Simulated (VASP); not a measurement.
# Shielding tensors and field gradients of SrCl2, part 3 of 3

Aim: NMR shielding tensors and field gradients of SrCl2. The cell is of the fluorite type, one of the forms listed for this formula. The start is a cell from a database of measured crystal structures.

VASP 6.6.1, plane waves and PAW; the level of theory is named at each step.

So far. Step 2 (Ground state): The cell has a gap of 5.41 eV on this mesh. Spin-orbit coupling is left out, which can shift or reorder these edges.

## 4. Another functional

This step: chemical shifts by linear response (GIPAW), PBEsol; plane waves and PAW (Sr_sv, Cl) (VASP 6.6.1).

The functional is changed, to see how much the shieldings depend on it.

Input file INCAR:

```
SYSTEM = SrCl2
PREC = Accurate
ENCUT = 370
EDIFF = 1E-09
NELM = 100
ISMEAR = 0
SIGMA = 0.01
LREAL = .FALSE.
ALGO = Normal
GGA = PS
NBANDS = 18
LWAVE = .FALSE.
LCHARG = .FALSE.
KPAR = 4
LCHIMAG = .TRUE.
LEFG = .TRUE.
DQ = 0.001
ICHIBARE = 1
LNMR_SYM_RED = .TRUE.
```

Input file POSCAR:

```
SrCl2
1.0
    0.0000000000      3.4883500000      3.4883500000
    3.4883500000      0.0000000000      3.4883500000
    3.4883500000      3.4883500000      0.0000000000
Sr Cl
1 2
Direct
    0.0000000000      0.0000000000      0.0000000000
    0.7500000000      0.7500000000      0.7500000000
    0.2500000000      0.2500000000      0.2500000000
```

Input file KPOINTS:

```
Automatic mesh
0
Gamma
6 6 6
0 0 0
```

The projector-augmented-wave data sets are Sr_sv and Cl (PBE family, release 64).

The run is started by

```sh
$ mpirun -np 4 vasp_std
```

Output:

```text
[banner, memory and clock lines left out]
running    4 mpi-ranks, on    1 nodes
 distrk:  each k-point on    1 cores,    4 groups
 distr:  one band on    1 cores,    1 groups

 POSCAR found type information on POSCAR SrCl
 POSCAR found :  2 types and       3 ions
|                                                                             |
|               ----> ADVICE to this user running VASP <----                  |
|                                                                             |
|     You enforced a specific xc type in the INCAR file but a different       |
|     [... a line on the potential file left out ...]
|     I HOPE YOU KNOW WHAT YOU ARE DOING!                                     |
|                                                                             |

 LDA part: xc-table for (Slater+PW92), standard interpolation
 POSCAR, INCAR and KPOINTS ok, starting setup
 FFT: planning ... GRIDC
 FFT: planning ... GRID_SOFT
 FFT: planning ... GRID
 WAVECAR not read
 entering main loop
       N       E                     dE             d eps       ncg     rms          rms(c)
DAV:   1     0.119442088684E+03    0.11944E+03   -0.93955E+03   576   0.910E+02
DAV:   2    -0.597808628470E+01   -0.12542E+03   -0.12221E+03   762   0.203E+02
DAV:   3    -0.133618849253E+02   -0.73838E+01   -0.73664E+01   762   0.507E+01
DAV:   4    -0.135602635362E+02   -0.19838E+00   -0.19819E+00   974   0.743E+00
DAV:   5    -0.135628410019E+02   -0.25775E-02   -0.25769E-02   788   0.790E-01    0.139E+01
DAV:   6    -0.133284598634E+02    0.23438E+00   -0.50438E-01   692   0.395E+00    0.879E+00
DAV:   7    -0.133316068086E+02   -0.31469E-02   -0.30242E-01   796   0.334E+00    0.157E+00
DAV:   8    -0.133339145518E+02   -0.23077E-02   -0.48708E-02   714   0.117E+00    0.300E-01
DAV:   9    -0.133355539743E+02   -0.16394E-02   -0.17990E-03   788   0.255E-01    0.102E-01
DAV:  10    -0.133366964003E+02   -0.11424E-02   -0.81262E-04   692   0.143E-01    0.315E-02
DAV:  11    -0.133368861468E+02   -0.18975E-03   -0.18162E-04   770   0.621E-02    0.323E-02
DAV:  12    -0.133369095087E+02   -0.23362E-04   -0.33813E-05   702   0.265E-02    0.911E-03
DAV:  13    -0.133369103749E+02   -0.86620E-06   -0.13695E-06   810   0.622E-03    0.405E-03
DAV:  14    -0.133369105961E+02   -0.22118E-06   -0.77438E-07   678   0.431E-03    0.299E-03
DAV:  15    -0.133369105686E+02    0.27481E-07   -0.65199E-08   848   0.143E-03    0.995E-04
DAV:  16    -0.133369106140E+02   -0.45377E-07   -0.50107E-09   660   0.475E-04    0.156E-04
DAV:  17    -0.133369106127E+02    0.12603E-08   -0.57571E-10   612   0.140E-04    0.170E-04
DAV:  18    -0.133369106134E+02   -0.69849E-09   -0.30926E-11   470   0.399E-05
ion   1
     0.0000000     0.0000000    -0.0000000     0.0000000     0.0000000    -0.0000000
     0.0000516     0.0000000    -0.0000000     0.0000000     0.0000000    -0.0000000
     0.0000711     0.0000000    -0.0000000     0.0000000     0.0000000    -0.0000000
     0.0000979     0.0000000    -0.0000000     0.0000000     0.0000000    -0.0000000
     0.0001348     0.0000000    -0.0000000     0.0000000     0.0000000    -0.0000000

     0.0000000    -0.0000000    -0.0000000     0.0000000     0.0000000    -0.0000000
     0.0000516    -0.0000000    -0.0000000     0.0000000     0.0000000    -0.0000000
     0.0000711    -0.0000000    -0.0000000     0.0000000     0.0000000    -0.0000000
     0.0000979    -0.0000000    -0.0000000     0.0000000     0.0000000    -0.0000000
     0.0001348    -0.0000000    -0.0000000     0.0000000     0.0000000    -0.0000000

ion   2
     0.0000000    -0.0000000     0.0000000    -0.0000000    -0.0000000     0.0000000
     0.0000382    -0.0000000     0.0000000    -0.0000000    -0.0000000     0.0000000
     0.0000526    -0.0000000     0.0000000    -0.0000000    -0.0000000     0.0000000
     0.0000724    -0.0000000     0.0000000    -0.0000000    -0.0000000     0.0000000
     0.0000997    -0.0000000     0.0000000    -0.0000000    -0.0000000     0.0000000

     0.0000000    -0.0000000     0.0000000    -0.0000000    -0.0000000     0.0000000
     0.0000382    -0.0000000     0.0000000    -0.0000000    -0.0000000     0.0000000
     0.0000526    -0.0000000     0.0000000    -0.0000000    -0.0000000     0.0000000
     0.0000724    -0.0000000     0.0000000    -0.0000000    -0.0000000     0.0000000
     0.0000997    -0.0000000     0.0000000    -0.0000000    -0.0000000     0.0000000

ion   3
     0.0000000    -0.0000000    -0.0000000     0.0000000     0.0000000     0.0000000
     0.0000382    -0.0000000    -0.0000000     0.0000000     0.0000000     0.0000000
     0.0000526    -0.0000000    -0.0000000     0.0000000     0.0000000     0.0000000
     0.0000724    -0.0000000    -0.0000000     0.0000000     0.0000000     0.0000000
     0.0000997    -0.0000000    -0.0000000     0.0000000     0.0000000     0.0000000

     0.0000000    -0.0000000    -0.0000000     0.0000000     0.0000000     0.0000000
     0.0000382    -0.0000000    -0.0000000     0.0000000     0.0000000     0.0000000
     0.0000526    -0.0000000    -0.0000000     0.0000000     0.0000000     0.0000000
     0.0000724    -0.0000000    -0.0000000     0.0000000     0.0000000     0.0000000
     0.0000997    -0.0000000    -0.0000000     0.0000000     0.0000000     0.0000000

   1 F= -.13336911E+02 E0= -.13336911E+02  d E =-.215618E-48
DAV:   1    -0.219638853436E+03   -0.21964E+03    0.00000E+00     0   0.000E+00
DAV:   2    -0.219638853436E+03    0.00000E+00    0.00000E+00     0   0.000E+00
BDIR= 1  IDIR= 2  IQ= -1
DAV:   1    -0.439272104010E+03   -0.43927E+03   -0.20493E-02   686   0.814E-01
DAV:   2    -0.439272262053E+03   -0.15804E-03   -0.15804E-03   730   0.236E-01
DAV:   3    -0.439272267082E+03   -0.50290E-05   -0.50292E-05   934   0.298E-02
DAV:   4    -0.439272267106E+03   -0.24800E-07   -0.24682E-07   758   0.243E-03
DAV:   5    -0.439272267107E+03   -0.42473E-09   -0.49302E-09   836   0.216E-04
       N       E                     dE             d eps       ncg     rms
RMM:   1    -0.823711098649E+02   -0.82371E+02   -0.14982E+02   984   0.521E+01
RMM:   2    -0.849465895579E+02   -0.25755E+01   -0.74732E+00  1163   0.940E+00
RMM:   3    -0.850810012359E+02   -0.13441E+00   -0.33475E-01  1152   0.168E+00
RMM:   4    -0.850878792480E+02   -0.68780E-02   -0.19044E-02  1156   0.362E-01
RMM:   5    -0.850882723435E+02   -0.39310E-03   -0.12270E-03  1207   0.908E-02
RMM:   6    -0.850883009954E+02   -0.28652E-04   -0.94733E-05  1193   0.218E-02
RMM:   7    -0.850883030804E+02   -0.20851E-05   -0.54344E-06  1196   0.541E-03
RMM:   8    -0.850883032254E+02   -0.14495E-06   -0.49224E-07  1072   0.135E-03
RMM:   9    -0.850883032347E+02   -0.93138E-08   -0.24441E-08   838   0.337E-04
[...]
RLQ:   7    -0.207121980709E+00   -0.23230E-08   -0.64742E-09   769   0.185E-04
RLQ:   8    -0.207121980901E+00   -0.19227E-09   -0.49550E-10   586   0.716E-05
BDIR= 3  IDIR= 1  IQ= -1
DAV:   1    -0.439282874404E+03   -0.43928E+03   -0.21691E-02   670   0.817E-01
DAV:   2    -0.439283044765E+03   -0.17036E-03   -0.17036E-03   714   0.245E-01
DAV:   3    -0.439283050917E+03   -0.61519E-05   -0.61519E-05   912   0.338E-02
DAV:   4    -0.439283050950E+03   -0.33309E-07   -0.33365E-07   776   0.284E-03
DAV:   5    -0.439283050951E+03   -0.70486E-09   -0.61552E-09   844   0.262E-04
       N       E                     dE             d eps       ncg     rms
RMM:   1    -0.799142471661E+02   -0.79914E+02   -0.13340E+02  1003   0.512E+01
RMM:   2    -0.824759180152E+02   -0.25617E+01   -0.82489E+00  1181   0.951E+00
RMM:   3    -0.826303973649E+02   -0.15448E+00   -0.43917E-01  1167   0.196E+00
RMM:   4    -0.826397960032E+02   -0.93986E-02   -0.24853E-02  1173   0.426E-01
RMM:   5    -0.826403221583E+02   -0.52616E-03   -0.16712E-03  1220   0.109E-01
RMM:   6    -0.826403624765E+02   -0.40318E-04   -0.11403E-04  1191   0.255E-02
RMM:   7    -0.826403648751E+02   -0.23985E-05   -0.70091E-06  1218   0.633E-03
RMM:   8    -0.826403650535E+02   -0.17842E-06   -0.55470E-07  1079   0.157E-03
RMM:   9    -0.826403650651E+02   -0.11618E-07   -0.32708E-08   884   0.385E-04
RMM:  10    -0.826403650659E+02   -0.83106E-09   -0.23200E-09   723   0.115E-04
BDIR= 3  IDIR= 1  IQ=  0
DAV:   1    -0.439277705055E+03   -0.43928E+03   -0.19348E-11   414   0.217E-05
DAV:   2    -0.439277705055E+03   -0.63608E-10   -0.86801E-12   396   0.108E-05
       N       E                     dE             d eps       ncg     rms
RMM:   1    -0.799142031045E+02   -0.79914E+02   -0.13343E+02  1003   0.512E+01
RMM:   2    -0.824782495652E+02   -0.25640E+01   -0.82634E+00  1181   0.952E+00
RMM:   3    -0.826328487324E+02   -0.15460E+00   -0.43980E-01  1156   0.196E+00
RMM:   4    -0.826422567630E+02   -0.94080E-02   -0.24889E-02  1161   0.425E-01
RMM:   5    -0.826427833166E+02   -0.52655E-03   -0.16742E-03  1195   0.108E-01
RMM:   6    -0.826428236515E+02   -0.40335E-04   -0.11407E-04  1171   0.254E-02
RMM:   7    -0.826428260294E+02   -0.23778E-05   -0.69286E-06  1183   0.626E-03
RMM:   8    -0.826428262045E+02   -0.17517E-06   -0.54495E-07  1036   0.154E-03
RMM:   9    -0.826428262158E+02   -0.11221E-07   -0.31572E-08   856   0.376E-04
RMM:  10    -0.826428262166E+02   -0.80615E-09   -0.22375E-09   698   0.114E-04
BDIR= 3  IDIR= 1  IQ=  1
DAV:   1    -0.439272256139E+03   -0.43927E+03   -0.21743E-02   686   0.817E-01
DAV:   2    -0.439272423773E+03   -0.16763E-03   -0.16763E-03   708   0.242E-01
DAV:   3    -0.439272430034E+03   -0.62601E-05   -0.62601E-05   920   0.344E-02
DAV:   4    -0.439272430066E+03   -0.32881E-07   -0.33005E-07   780   0.279E-03
DAV:   5    -0.439272430067E+03   -0.62374E-09   -0.60131E-09   850   0.252E-04
       N       E                     dE             d eps       ncg     rms
RMM:   1    -0.799132861640E+02   -0.79913E+02   -0.13345E+02  1004   0.512E+01
RMM:   2    -0.824795467818E+02   -0.25663E+01   -0.82769E+00  1181   0.952E+00
RMM:   3    -0.826342688929E+02   -0.15472E+00   -0.44038E-01  1168   0.197E+00
RMM:   4    -0.826436860840E+02   -0.94172E-02   -0.24924E-02  1173   0.426E-01
RMM:   5    -0.826442132893E+02   -0.52721E-03   -0.16782E-03  1220   0.109E-01
RMM:   6    -0.826442537418E+02   -0.40452E-04   -0.11449E-04  1191   0.254E-02
RMM:   7    -0.826442561302E+02   -0.23884E-05   -0.69647E-06  1217   0.630E-03
RMM:   8    -0.826442563090E+02   -0.17884E-06   -0.55600E-07  1078   0.158E-03
RMM:   9    -0.826442563207E+02   -0.11641E-07   -0.32746E-08   883   0.385E-04
RMM:  10    -0.826442563215E+02   -0.85637E-09   -0.23766E-09   721   0.116E-04
BDIR= 3  IDIR= 2  IQ= -1
DAV:   1    -0.439272104010E+03   -0.43927E+03   -0.20493E-02   686   0.814E-01
DAV:   2    -0.439272262053E+03   -0.15804E-03   -0.15804E-03   730   0.236E-01
DAV:   3    -0.439272267082E+03   -0.50292E-05   -0.50292E-05   934   0.298E-02
DAV:   4    -0.439272267106E+03   -0.24683E-07   -0.24682E-07   758   0.243E-03
DAV:   5    -0.439272267107E+03   -0.50090E-09   -0.49300E-09   836   0.216E-04
       N       E                     dE             d eps       ncg     rms
RMM:   1    -0.823051020533E+02   -0.82305E+02   -0.14777E+02   994   0.518E+01
RMM:   2    -0.850766000491E+02   -0.27715E+01   -0.88779E+00  1171   0.974E+00
RMM:   3    -0.852348987188E+02   -0.15830E+00   -0.45006E-01  1158   0.195E+00
RMM:   4    -0.852444377408E+02   -0.95390E-02   -0.26298E-02  1164   0.427E-01
RMM:   5    -0.852449919139E+02   -0.55417E-03   -0.17822E-03  1208   0.110E-01
RMM:   6    -0.852450343039E+02   -0.42390E-04   -0.12324E-04  1184   0.261E-02
RMM:   7    -0.852450368084E+02   -0.25045E-05   -0.71613E-06  1196   0.640E-03
RMM:   8    -0.852450369945E+02   -0.18612E-06   -0.60986E-07  1057   0.162E-03
RMM:   9    -0.852450370060E+02   -0.11458E-07   -0.31183E-08   857   0.377E-04
RMM:  10    -0.852450370068E+02   -0.75607E-09   -0.23543E-09   713   0.113E-04
BDIR= 3  IDIR= 2  IQ=  0
DAV:   1    -0.439277705055E+03   -0.43928E+03   -0.21943E-11   414   0.217E-05
DAV:   2    -0.439277705055E+03   -0.35300E-10   -0.76305E-12   396   0.108E-05
       N       E                     dE             d eps       ncg     rms
RMM:   1    -0.823067769986E+02   -0.82307E+02   -0.14774E+02   994   0.518E+01
RMM:   2    -0.850752125607E+02   -0.27684E+01   -0.88587E+00  1171   0.974E+00
RMM:   3    -0.852332806500E+02   -0.15807E+00   -0.44910E-01  1146   0.195E+00
RMM:   4    -0.852427986482E+02   -0.95180E-02   -0.26215E-02  1152   0.427E-01
RMM:   5    -0.852433513817E+02   -0.55273E-03   -0.17766E-03  1183   0.110E-01
RMM:   6    -0.852433936138E+02   -0.42232E-04   -0.12260E-04  1164   0.261E-02
RMM:   7    -0.852433961128E+02   -0.24990E-05   -0.71534E-06  1167   0.639E-03
RMM:   8    -0.852433962981E+02   -0.18528E-06   -0.61200E-07  1023   0.161E-03
RMM:   9    -0.852433963095E+02   -0.11440E-07   -0.31258E-08   835   0.374E-04
RMM:  10    -0.852433963103E+02   -0.72646E-09   -0.22677E-09   684   0.111E-04
BDIR= 3  IDIR= 2  IQ=  1
DAV:   1    -0.439282846554E+03   -0.43928E+03   -0.20453E-02   670   0.814E-01
DAV:   2    -0.439283006015E+03   -0.15946E-03   -0.15946E-03   746   0.238E-01
DAV:   3    -0.439283010962E+03   -0.49473E-05   -0.49472E-05   926   0.295E-02
DAV:   4    -0.439283010987E+03   -0.24752E-07   -0.24752E-07   762   0.245E-03
DAV:   5    -0.439283010987E+03   -0.49096E-09   -0.50726E-09   830   0.225E-04
       N       E                     dE             d eps       ncg     rms
RMM:   1    -0.823072905470E+02   -0.82307E+02   -0.14772E+02   994   0.518E+01
RMM:   2    -0.850728074034E+02   -0.27655E+01   -0.88401E+00  1171   0.974E+00
RMM:   3    -0.852306564758E+02   -0.15785E+00   -0.44820E-01  1159   0.194E+00
RMM:   4    -0.852401555306E+02   -0.94991E-02   -0.26140E-02  1165   0.427E-01
RMM:   5    -0.852407071534E+02   -0.55162E-03   -0.17727E-03  1208   0.110E-01
RMM:   6    -0.852407493635E+02   -0.42210E-04   -0.12256E-04  1185   0.262E-02
RMM:   7    -0.852407518915E+02   -0.25280E-05   -0.73248E-06  1194   0.644E-03
RMM:   8    -0.852407520704E+02   -0.17892E-06   -0.58194E-07  1057   0.159E-03
RMM:   9    -0.852407520815E+02   -0.11079E-07   -0.30904E-08   855   0.375E-04
RMM:  10    -0.852407520822E+02   -0.72393E-09   -0.22696E-09   717   0.111E-04
       N       E                     dE             d eps       ncg     rms
RLQ:   1    -0.200794405485E+00   -0.20079E+00   -0.19098E-01   924   0.215E+00
RLQ:   2    -0.202872018740E+00   -0.20776E-02   -0.43247E-03  1017   0.287E-01
RLQ:   3    -0.202942071748E+00   -0.70053E-04   -0.16779E-04  1030   0.471E-02
RLQ:   4    -0.202946208133E+00   -0.41364E-05   -0.11105E-05  1029   0.919E-03
RLQ:   5    -0.202946497100E+00   -0.28897E-06   -0.71708E-07   978   0.216E-03
RLQ:   6    -0.202946512954E+00   -0.15854E-07   -0.37661E-08   864   0.482E-04
RLQ:   7    -0.202946514053E+00   -0.10991E-08   -0.25931E-09   688   0.130E-04
RLQ:   8    -0.202946514109E+00   -0.55961E-10   -0.11174E-10   525   0.562E-05
```

Wall time 1.8 min (4 MPI ranks of AMD EPYC 9R14 (Zen 4), shared host); peak memory 0.92 GiB; 6.9 min of CPU time.

From OUTCAR (step 4):

```text
The static configuration has the point symmetry O_h .

 Found     16 irreducible k-points:

   NELECT =      24.0000    total number of electrons

  Total       -0.4793908     -0.4793908     -0.4793908      0.0000000      0.0000000      0.0000000
  in kB       -9.0471152     -9.0471152     -9.0471152      0.0000000      0.0000000      0.0000000
  external PRESSURE =      -9.0471152 kB  Pullay stress =       0.0000000 kB

 POSITION                                       TOTAL-FORCE (eV/Angst)
 -----------------------------------------------------------------------------------
      0.00000      0.00000      0.00000         0.000000      0.000000     -0.000000
      5.23252      5.23252      5.23252         0.000000     -0.000000      0.000000
      1.74418      1.74418      1.74418        -0.000000      0.000000     -0.000000
 -----------------------------------------------------------------------------------
    total drift:                                0.000000     -0.000000      0.000000

  ORBITAL MAGNETIC SUSCEPTIBILITY, excluding core contribution
 -------------------------------------------------------------
  Approximate magnetic susceptibility, pGv (10^-6 cm^3/mole)
     1        -59.032640          0.000000         -0.000000
     2         -0.000000        -59.032640          0.000000
     3         -0.000000          0.000000        -59.032640
 -------------------------------------------------------------
  Approximate magnetic susceptibility, vGv (10^-6 cm^3/mole)
     1        -51.348262         -0.000000         -0.000000
     2         -0.000000        -51.348262         -0.000000
     3          0.000000          0.000000        -51.348262

  BDIR labels direction of applied magnetic field (i.e. B0)
  For BDIR==1, B0 along x-axis, etc.
  Induced field listed along cartesian directions for each BDIR
 ------------------------------------------------------------------------------------------
                 EXCLUDING G=0 CONTRIBUTION              INCLUDING G=0 CONTRIBUTION
 ------------------------------------------------------------------------------------------
  ion  BDIR            X           Y           Z                X           Y           Z
          (   iso_shield        span        skew ) (   iso_shield        span        skew )
 ------------------------------------------------------------------------------------------
    1     1    2910.0664      0.0000      0.0000        2920.9065      0.0000      0.0000
          2      -0.0000   2910.0664     -0.0000          -0.0000   2920.9065     -0.0000
          3       0.0000      0.0000   2910.0664           0.0000      0.0000   2920.9065
          (    2910.0664      0.0000      0.0000 ) (    2920.9065      0.0000      0.0000 )

    2     1     722.4852      0.0000     -0.0000         733.3252     -0.0000     -0.0000
          2       0.0000    722.4852      0.0000           0.0000    733.3252      0.0000
          3       0.0000     -0.0000    722.4852           0.0000     -0.0000    733.3252
          (     722.4852      0.0000      0.0000 ) (     733.3252      0.0000      0.0000 )

    3     1     722.4852      0.0000     -0.0000         733.3252     -0.0000     -0.0000
          2       0.0000    722.4852     -0.0000           0.0000    733.3252     -0.0000
          3      -0.0000     -0.0000    722.4852          -0.0000     -0.0000    733.3252
          (     722.4852      0.0000      0.0000 ) (     733.3252      0.0000      0.0000 )
 ------------------------------------------------------------------------------------------

[... 10 parts as in an earlier step ...]

[... 1 further part left out ...]
```

The PAW data sets were made with PBE, which is usual practice but a small mismatch for other functionals.

Numbers from this step:

| Item | Value |
| --- | --- |
| free energy (TOTEN) | -13.34 eV |
| Fermi energy | 0.1858 eV |
| pressure | -0.9047 GPa |
| gap on the k-mesh | 5.131 eV |
| least direct gap on the k-mesh | 5.359 eV |

Valence and core; the G = 0 term is that of a spherical sample. NMR shielding, by row:

```
atom  isotropic shielding (ppm)  span (ppm)  skew  isotropic shielding without the G = 0 term (ppm)
 Sr1                       2921           0     -                                              2910
 Cl2                      733.3           0     -                                             722.5
 Cl3                      733.3           0     -                                             722.5
```

Electric field gradients, by row:

```
atom  Vxx (V/Å²)  Vyy (V/Å²)  Vzz (V/Å²)  asymmetry
 Sr1           0           0           0          -
 Cl2           0           0      -0.001          -
 Cl3           0           0      -0.001          -
```

Against the first run the largest change is -24.7 ppm, on Sr1.

## 5. Summary

This step: chemical shifts by linear response (GIPAW), PBE, PBEsol; plane waves and PAW (VASP 6.6.1).

Derived from the runs above.

Isotropic shieldings. Cost is wall time times ranks on a shared host. Shieldings by setting:

```
               run  ENCUT (eV)  k mesh  Sr1 a (ppm)  Cl2 c (ppm)  cost (core minutes)
         first run         370   6x6x6         2946        752.9                 6.87
another functional         370   6x6x6         2921        733.3                 7.13
```

## 6. What came out

```yaml
sr_isotropic_shielding: 2945.6 ppm
cl_isotropic_shielding: 752.9 ppm
```

In words: At PBE the isotropic shieldings are Sr 2945.6 ppm; Cl 752.9 ppm. In the first run all tensors are isotropic to 0.5 ppm, as the cubic site symmetry asks. In the undistorted cell the field gradients vanish by symmetry; what its table shows is numerical noise. Against the first shielding run, the one with another functional moves the shieldings by at most 25 ppm. Shifts were not obtained, since a shift is the shielding of a reference compound, computed alike, less these values. The G = 0 term is the part set by the sample's shape, taken here for a sphere. Spin-orbit effects on the shifts of and near heavy atoms are left out. No finer mesh was run. The cell is of the fluorite type, one of the forms listed for this formula.

[Lines on the potential files, build, host, timing and source positions are cut from VASP's logs without a mark.]

[Logs are printed without paths, hosts, clocks, repeated set-up lines and the standing remarks that a program may print on its own settings, such as how far it seeks lower states.]

[Hosts, paths, dates, database ids (printed as entryN), source tags and the programs' standing remarks are cut or masked in the printed files.]
